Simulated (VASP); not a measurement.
# NbB2 (P6/mmm) in VASP: single point with PBEsol+D3(BJ)

Aim: the single point of NbB2 with PBEsol+D3(BJ).

Program: VASP 6.6.1. These are calculated values, not measurements. Logs are shortened: lines on timing, memory, paths and dates and some standing lists are left out, and cuts for length are marked.

**1. The cell of the first run**

The structure is hexagonal, space group P6/mmm (No. 191). The conventional cell has a = 3.127 Å, b = 3.127 Å, c = 3.350 Å, α = 90.00°, β = 90.00°, γ = 120.00°. Within 3.4 Å of Nb (site symmetry 6/mmm) lie 12 B at 2.46 Å and 8 Nb at 3.13 to 3.35 Å. Within 2.5 Å of B (site symmetry -6m2) lie 3 B at 1.81 Å and 6 Nb at 2.46 Å.

**2. Single point, PBEsol+D3(BJ)**

Contents of INCAR:

```
PREC = Accurate
ENCUT = 500
EDIFF = 1E-6
ISMEAR = -1
SIGMA = 0.1
LREAL = F
LASPH = T
NELM = 120
ALGO = Normal
ISIF = 2
LWAVE = F
LCHARG = T
GGA = PS
IVDW = 12
LELF = T
LVHAR = T
NBANDS = 16
GGA_COMPAT = F
```

Contents of KPOINTS:

```
Automatic mesh
0
Gamma
  10 10 8
```

Contents of POSCAR:

```
NbB2
1.0
    3.1266099202      0.0000000000      0.0000000000
   -1.5633049601      2.7077232173      0.0000000000
    0.0000000000      0.0000000000      3.3495049890
Nb B
1 2
Direct
    0.0000000000      0.0000000000      0.0000000000
    0.3333333333      0.6666666667      0.5000000000
    0.6666666667      0.3333333333      0.5000000000
```

Potentials or basis: VASP PAW PBE potentials, release 64 (Nb_sv, B).

Started as:

```sh
cat potpaw_PBE.64/Nb_sv/POTCAR potpaw_PBE.64/B/POTCAR > POTCAR
mpirun -np 1 vasp_std > vasp.out
```

OUTCAR:

```text
PREC = Accurate
   ENCUT = 500
   EDIFF = 1E-6
   ISMEAR = -1
   LREAL = F
   LASPH = T
   NELM = 120
   ISIF = 2
   GGA = PS
   IVDW = 12
 IVDW          = 12

 ion  position               nearest neighbor table
   1  0.000  0.000  0.000-   2 2.46   2 2.46   3 2.46   3 2.46   2 2.46   3 2.46   2 2.46   3 2.46
                             3 2.46   3 2.46   2 2.46   2 2.46
   2  0.333  0.667  0.500-   3 1.81   3 1.81   3 1.81   1 2.46   1 2.46   1 2.46   1 2.46   1 2.46
                             1 2.46
   3  0.667  0.333  0.500-   2 1.81   2 1.81   2 1.81   1 2.46   1 2.46   1 2.46   1 2.46   1 2.46
                             1 2.46

  LATTYP: Found a hexagonal cell.
 ALAT       =     3.1266099202
 C/A-ratio  =     1.0712896954

  Lattice vectors:

 A1 = (   3.1266099202,   0.0000000000,   0.0000000000)
 A2 = (  -1.5633049601,   2.7077232173,   0.0000000000)
 A3 = (   0.0000000000,   0.0000000000,   3.3495049890)

Analysis of symmetry for initial positions (statically):
=====================================================================
 Subroutine PRICEL returns:
 Original cell was already a primitive cell.

 Routine SETGRP: Setting up the symmetry group for a
 hexagonal supercell.

 Subroutine GETGRP returns: Found 24 space group operations
 (whereof 24 operations were pure point group operations)
 out of a pool of 24 trial point group operations.

The static configuration has the point symmetry D_6h.

Analysis of symmetry for dynamics (positions and initial velocities):
=====================================================================
 Subroutine PRICEL returns:
 Original cell was already a primitive cell.

 Routine SETGRP: Setting up the symmetry group for a
 hexagonal supercell.

 Subroutine GETGRP returns: Found 24 space group operations
 (whereof 24 operations were pure point group operations)
 out of a pool of 24 trial point group operations.

The dynamic configuration has the point symmetry D_6h.

 Subroutine INISYM returns: Found 24 space group operations
 (whereof 24 operations are pure point group operations),
 and found     1 'primitive' translations

----------------------------------------------------------------------------------------

                                     Primitive cell

  volume of cell :      28.3569

  direct lattice vectors                    reciprocal lattice vectors
     3.126609920  0.000000000  0.000000000     0.319835229  0.184656983  0.000000000
    -1.563304960  2.707723217  0.000000000     0.000000000  0.369313966  0.000000000
     0.000000000  0.000000000  3.349504989     0.000000000  0.000000000  0.298551578

  length of vectors
     3.126609920  3.126609573  3.349504989     0.369313925  0.369313966  0.298551578

  position of ions in fractional coordinates (direct lattice)
     0.000000000  0.000000000  0.000000000
     0.333333333  0.666666667  0.500000000
     0.666666667  0.333333333  0.500000000

  ion indices of the primitive-cell ions
   primitive index   ion index
                 1           1
                 2           2
                 3           3

----------------------------------------------------------------------------------------

 KPOINTS: Automatic mesh

Automatic generation of k-mesh.
 Grid dimensions read from file:
 generate k-points for:   10   10    8

 Generating k-lattice:

  Cartesian coordinates                     Fractional coordinates (reciprocal lattice)
     0.031983523  0.018465698  0.000000000     0.100000000 -0.000000000  0.000000000
     0.000000000  0.036931397  0.000000000     0.000000000  0.100000000  0.000000000
     0.000000000  0.000000000  0.037318947     0.000000000  0.000000000  0.125000000

  Length of vectors
     0.036931392  0.036931397  0.037318947

  Shift w.r.t. Gamma in fractional coordinates (k-lattice)
     0.000000000  0.000000000  0.000000000

 Subroutine IBZKPT returns following result:
 ===========================================

 Found     70 irreducible k-points:

 Following reciprocal coordinates:
            Coordinates               Weight
  0.000000  0.000000  0.000000      1.000000
  0.100000  0.000000  0.000000      6.000000
  0.200000  0.000000  0.000000      6.000000
  0.300000  0.000000  0.000000      6.000000
  0.400000  0.000000  0.000000      6.000000
  0.500000  0.000000  0.000000      3.000000
[... 16 lines left out ...]
  0.300000  0.100000  0.125000     24.000000
  0.400000  0.100000  0.125000     24.000000
 [... further k-points ...]
   k-points           NKPTS =     70   k-points in BZ     NKDIM =     70   number of bands    NBANDS=     16
   number of dos      NEDOS =    301   number of ions     NIONS =      3
   total plane-waves  NPLWV =  13824
   dimension x,y,z NGX =    24 NGY =   24 NGZ =   24
   dimension x,y,z NGXF=    48 NGYF=   48 NGZF=   48
   ions per type =               1   2
   NGX,Y,Z   is equivalent  to a cutoff of  12.76, 12.76, 11.91 a.u.
   NGXF,Y,Z  is equivalent  to a cutoff of  25.52, 25.52, 23.82 a.u.
 SYSTEM =  unknown system
   PREC   = accura    normal or accurate (medium, high low for compatibility)
   ISTART =      0    job   : 0-new  1-cont  2-samecut
   ICHARG =      2    charge: 1-file 2-atom 10-const
   ISPIN  =      1    spin polarized calculation?
   LNONCOLLINEAR =      F non collinear calculations
   LSORBIT =      F    spin-orbit coupling
   LASPH  =      T    aspherical Exc in radial PAW
   ENCUT  =  500.0 eV  36.75 Ry    6.06 a.u.   5.70  5.70  6.11*2*pi/ulx,y,z
   NELM   =    120;   NELMIN=  2; NELMDL= -5     # of ELM steps
   EDIFF  = 0.1E-05   stopping-criterion for ELM
   LREAL  =      F    real-space projection
   EDIFFG = 0.1E-04   stopping-criterion for IOM
   NSW    =      0    number of steps for IOM
   IBRION =     -1    ionic relax: 0-MD 1-quasi-New 2-CG
   NFREE  =      0    steps in history (QN), initial steepest desc. (CG)
   ISIF   =      2    stress and relaxation
   ISYM   =      2    0-nonsym 1-usesym 2-fastsym
   POTIM  = 0.5000    time-step for ionic-motion
   TEBEG  =    0.0;   TEEND  =   0.0 temperature during run
   PSTRESS=    0.0 pullay stress
   NELECT =      19.0000    total number of electrons
   NUPDOWN=      -1.0000    fix difference up-down
   EMIN   =  10.00;   EMAX   =-10.00  energy-range for DOS
   EFERMI =   0.00;   METHOD = LEGACY
   ISMEAR =    -1;   SIGMA  =   0.10  broadening in eV -4-tet -1-fermi 0-gaus
   EFERMI_NEDOS =   21; number of points for ismear=-14 and -15
   IALGO  =     38    algorithm
   IMIX   =      4    mixing-type and parameters
     AMIX     =   0.40;   BMIX     =  1.00
     AMIX_MAG =   1.60;   BMIX_MAG =  1.00
  volume/ion in A,a.u.               =       9.45        63.79
  Fermi-wavevector in a.u.,A,eV,Ry     =   1.432539  2.707106 27.921446  2.052168
  Thomas-Fermi vector in A             =   2.552156
   LORBIT       =      0    0 simple, 1 ext, 2 COOP (PROOUT), +10 PAW based schemes
   GGA     = PS    functional components
   LHFCALC =     F    Hartree Fock is set to
   AEXX    =    0.0000 exact exchange contribution
   IVDW    =    12    specifies the selected vdW correction
   LEPSILON=     F    determine dielectric tensor
   LRPA    =     F    only Hartree local field effects (RPA)
 non-spin polarized calculation
  energy-cutoff  :      500.00
  volume of cell :       28.36
 maximum number of plane-waves:       730
 NGX is ok and might be reduce to    24
   NGX = 11   NGY = 11   NGZ = 13

 number of electron      19.0000001 magnetization

 Free energy of the ion-electron system (eV)
  ---------------------------------------------------
  ext. energy  EPLUGINS =         0.00000000
  ---------------------------------------------------
  free energy    TOTEN  =       -27.38563790 eV

  energy without entropy =      -27.35062921  energy(sigma->0) =      -27.36813356

 E-fermi :  12.0843     XC(G=0): -13.0502

 val. band max:       12.0536968509   @ k =   0.2000   0.1000   0.3750
 cond. band min:      12.1084811720   @ k =   0.0000   0.0000   0.3750
 fundamental gap:      0.0547843210
 Fermi energy:        12.0843406164

 k-point     1 :       0.0000    0.0000    0.0000
  band No.  band energies     occupation
      1     -43.5897      2.00000
      2     -19.7930      2.00000
      3     -19.3598      2.00000
      4     -19.3598      2.00000
      5      -2.0015      2.00000
      6       7.9161      2.00000
[... 8 lines left out ...]
     15      16.3310      0.00000
     16      16.3758      0.00000

 k-point     2 :       0.1000    0.0000    0.0000
  band No.  band energies     occupation
      1     -43.5821      2.00000
      2     -19.7818      2.00000
      3     -19.4286      2.00000
      4     -19.3753      2.00000
      5      -1.8015      2.00000
      6       7.4098      2.00000
[... 8 lines left out ...]
     15      17.1685      0.00000
     16      17.5862      0.00000

 k-point     3 :       0.2000    0.0000    0.0000
  band No.  band energies     occupation
      1     -43.5621      2.00000
      2     -19.7525      2.00000
      3     -19.6052      2.00000
      4     -19.4156      2.00000
      5      -1.2289      2.00000
      6       6.2489      2.00000
[... 8 lines left out ...]
     15      18.1612      0.00000
     16      18.9981      0.00000

 k-point     4 :       0.3000    0.0000    0.0000
  band No.  band energies     occupation
      1     -43.5373      2.00000
      2     -19.8170      2.00000
      3     -19.7160      2.00000
      4     -19.4650      2.00000
      5      -0.3508      2.00000
      6       4.8784      2.00000
[... 8 lines left out ...]
     15      18.6095      0.00000
     16      21.2795      0.00000
[... 324 lines left out ...]
 k-point    22 :       0.2000    0.1000    0.1250
  band No.  band energies     occupation
      1     -43.5431      2.00000
      2     -19.7753      2.00000
      3     -19.7206      2.00000
      4     -19.4608      2.00000
      5      -0.5190      2.00000
      6       5.5308      2.00000
[... 8 lines left out ...]
     15      18.7462      0.00000
     16      19.9384      0.00000

 k-point    23 :       0.3000    0.1000    0.1250
  band No.  band energies     occupation
      1     -43.5206      2.00000
      2     -19.8974      2.00000
      3     -19.7388      2.00000
      4     -19.5176      2.00000
      5       0.4201      2.00000
      6       4.1619      2.00000
[... 8 lines left out ...]
     15      19.0603      0.00000
     16      21.5659      0.00000

 k-point    24 :       0.4000    0.1000    0.1250
  band No.  band energies     occupation
      1     -43.5067      2.00000
      2     -20.0033      2.00000
      3     -19.7173      2.00000
      4     -19.5524      2.00000
      5       1.5472      2.00000
      6       2.8117      2.00000
[... 8 lines left out ...]
     15      19.7247      0.00000
     16      21.0984      0.00000

 [... further k-points ...]

------------------------ aborting loop because EDIFF is reached ----------------------------------------

 Edisp (eV)   -1.18345

 E8    (eV) :    -0.7719

  FORCE on cell =-STRESS in cart. coord.  units (eV):
  Direction    XX          YY          ZZ          XY          YZ          ZX
  --------------------------------------------------------------------------------------
  -------------------------------------------------------------------------------------
  Total      -3.01761    -3.01761    -3.23281    -0.00000     0.00000     0.00000
  in kB    -170.49660  -170.49655  -182.65515    -0.00000     0.00000     0.00000
  external pressure =     -174.55 kB  Pullay stress =        0.00 kB

 VOLUME and BASIS-vectors are now :
 -----------------------------------------------------------------------------
  energy-cutoff  :      500.00
  volume of cell :       28.36
      direct lattice vectors                 reciprocal lattice vectors
     3.126609920  0.000000000  0.000000000     0.319835229  0.184656983  0.000000000
    -1.563304960  2.707723217  0.000000000     0.000000000  0.369313966  0.000000000
     0.000000000  0.000000000  3.349504989     0.000000000  0.000000000  0.298551578

 POSITION                                       TOTAL-FORCE (eV/Angst)
 -----------------------------------------------------------------------------------
      0.00000      0.00000      0.00000        -0.000000      0.000000      0.000000
     -0.00000      1.80515      1.67475         0.000000     -0.000000      0.000000
      1.56330      0.90257      1.67475        -0.000000      0.000000     -0.000000
 -----------------------------------------------------------------------------------
    total drift:                               -0.000000      0.000000      0.000000

  FREE ENERGIE OF THE ION-ELECTRON SYSTEM (eV)
  ---------------------------------------------------
  free  energy   TOTEN  =       -28.5690866144 eV

  energy  without entropy=      -28.5340779244  energy(sigma->0) =      -28.55158227
```

Run time: 24 s. Hardware: 1 thread of Intel Xeon 8481C, shared host; peak memory 0.17 GiB.

Results:

```
Free energy                : -28.5691 eV
Pressure                   : -17.5 GPa
Band gap on the k mesh     : zero (an odd number of electrons rules out a gap without spin polarisation)
Dispersion energy per atom : -0.394 eV
```

Stress tensor (GPa, compression positive):
```
-17.05   0.00   0.00
  0.00 -17.05   0.00
  0.00   0.00 -18.27
```

Caveat: the cell stands under tension; the PAW data sets were made with another functional, which shifts forces and pressure a little; an odd number of electrons without spin polarisation forces a metal; a magnetic or distorted state may lie lower.

The gap in the log of VASP goes by the Fermi energy; the results here count the filled bands.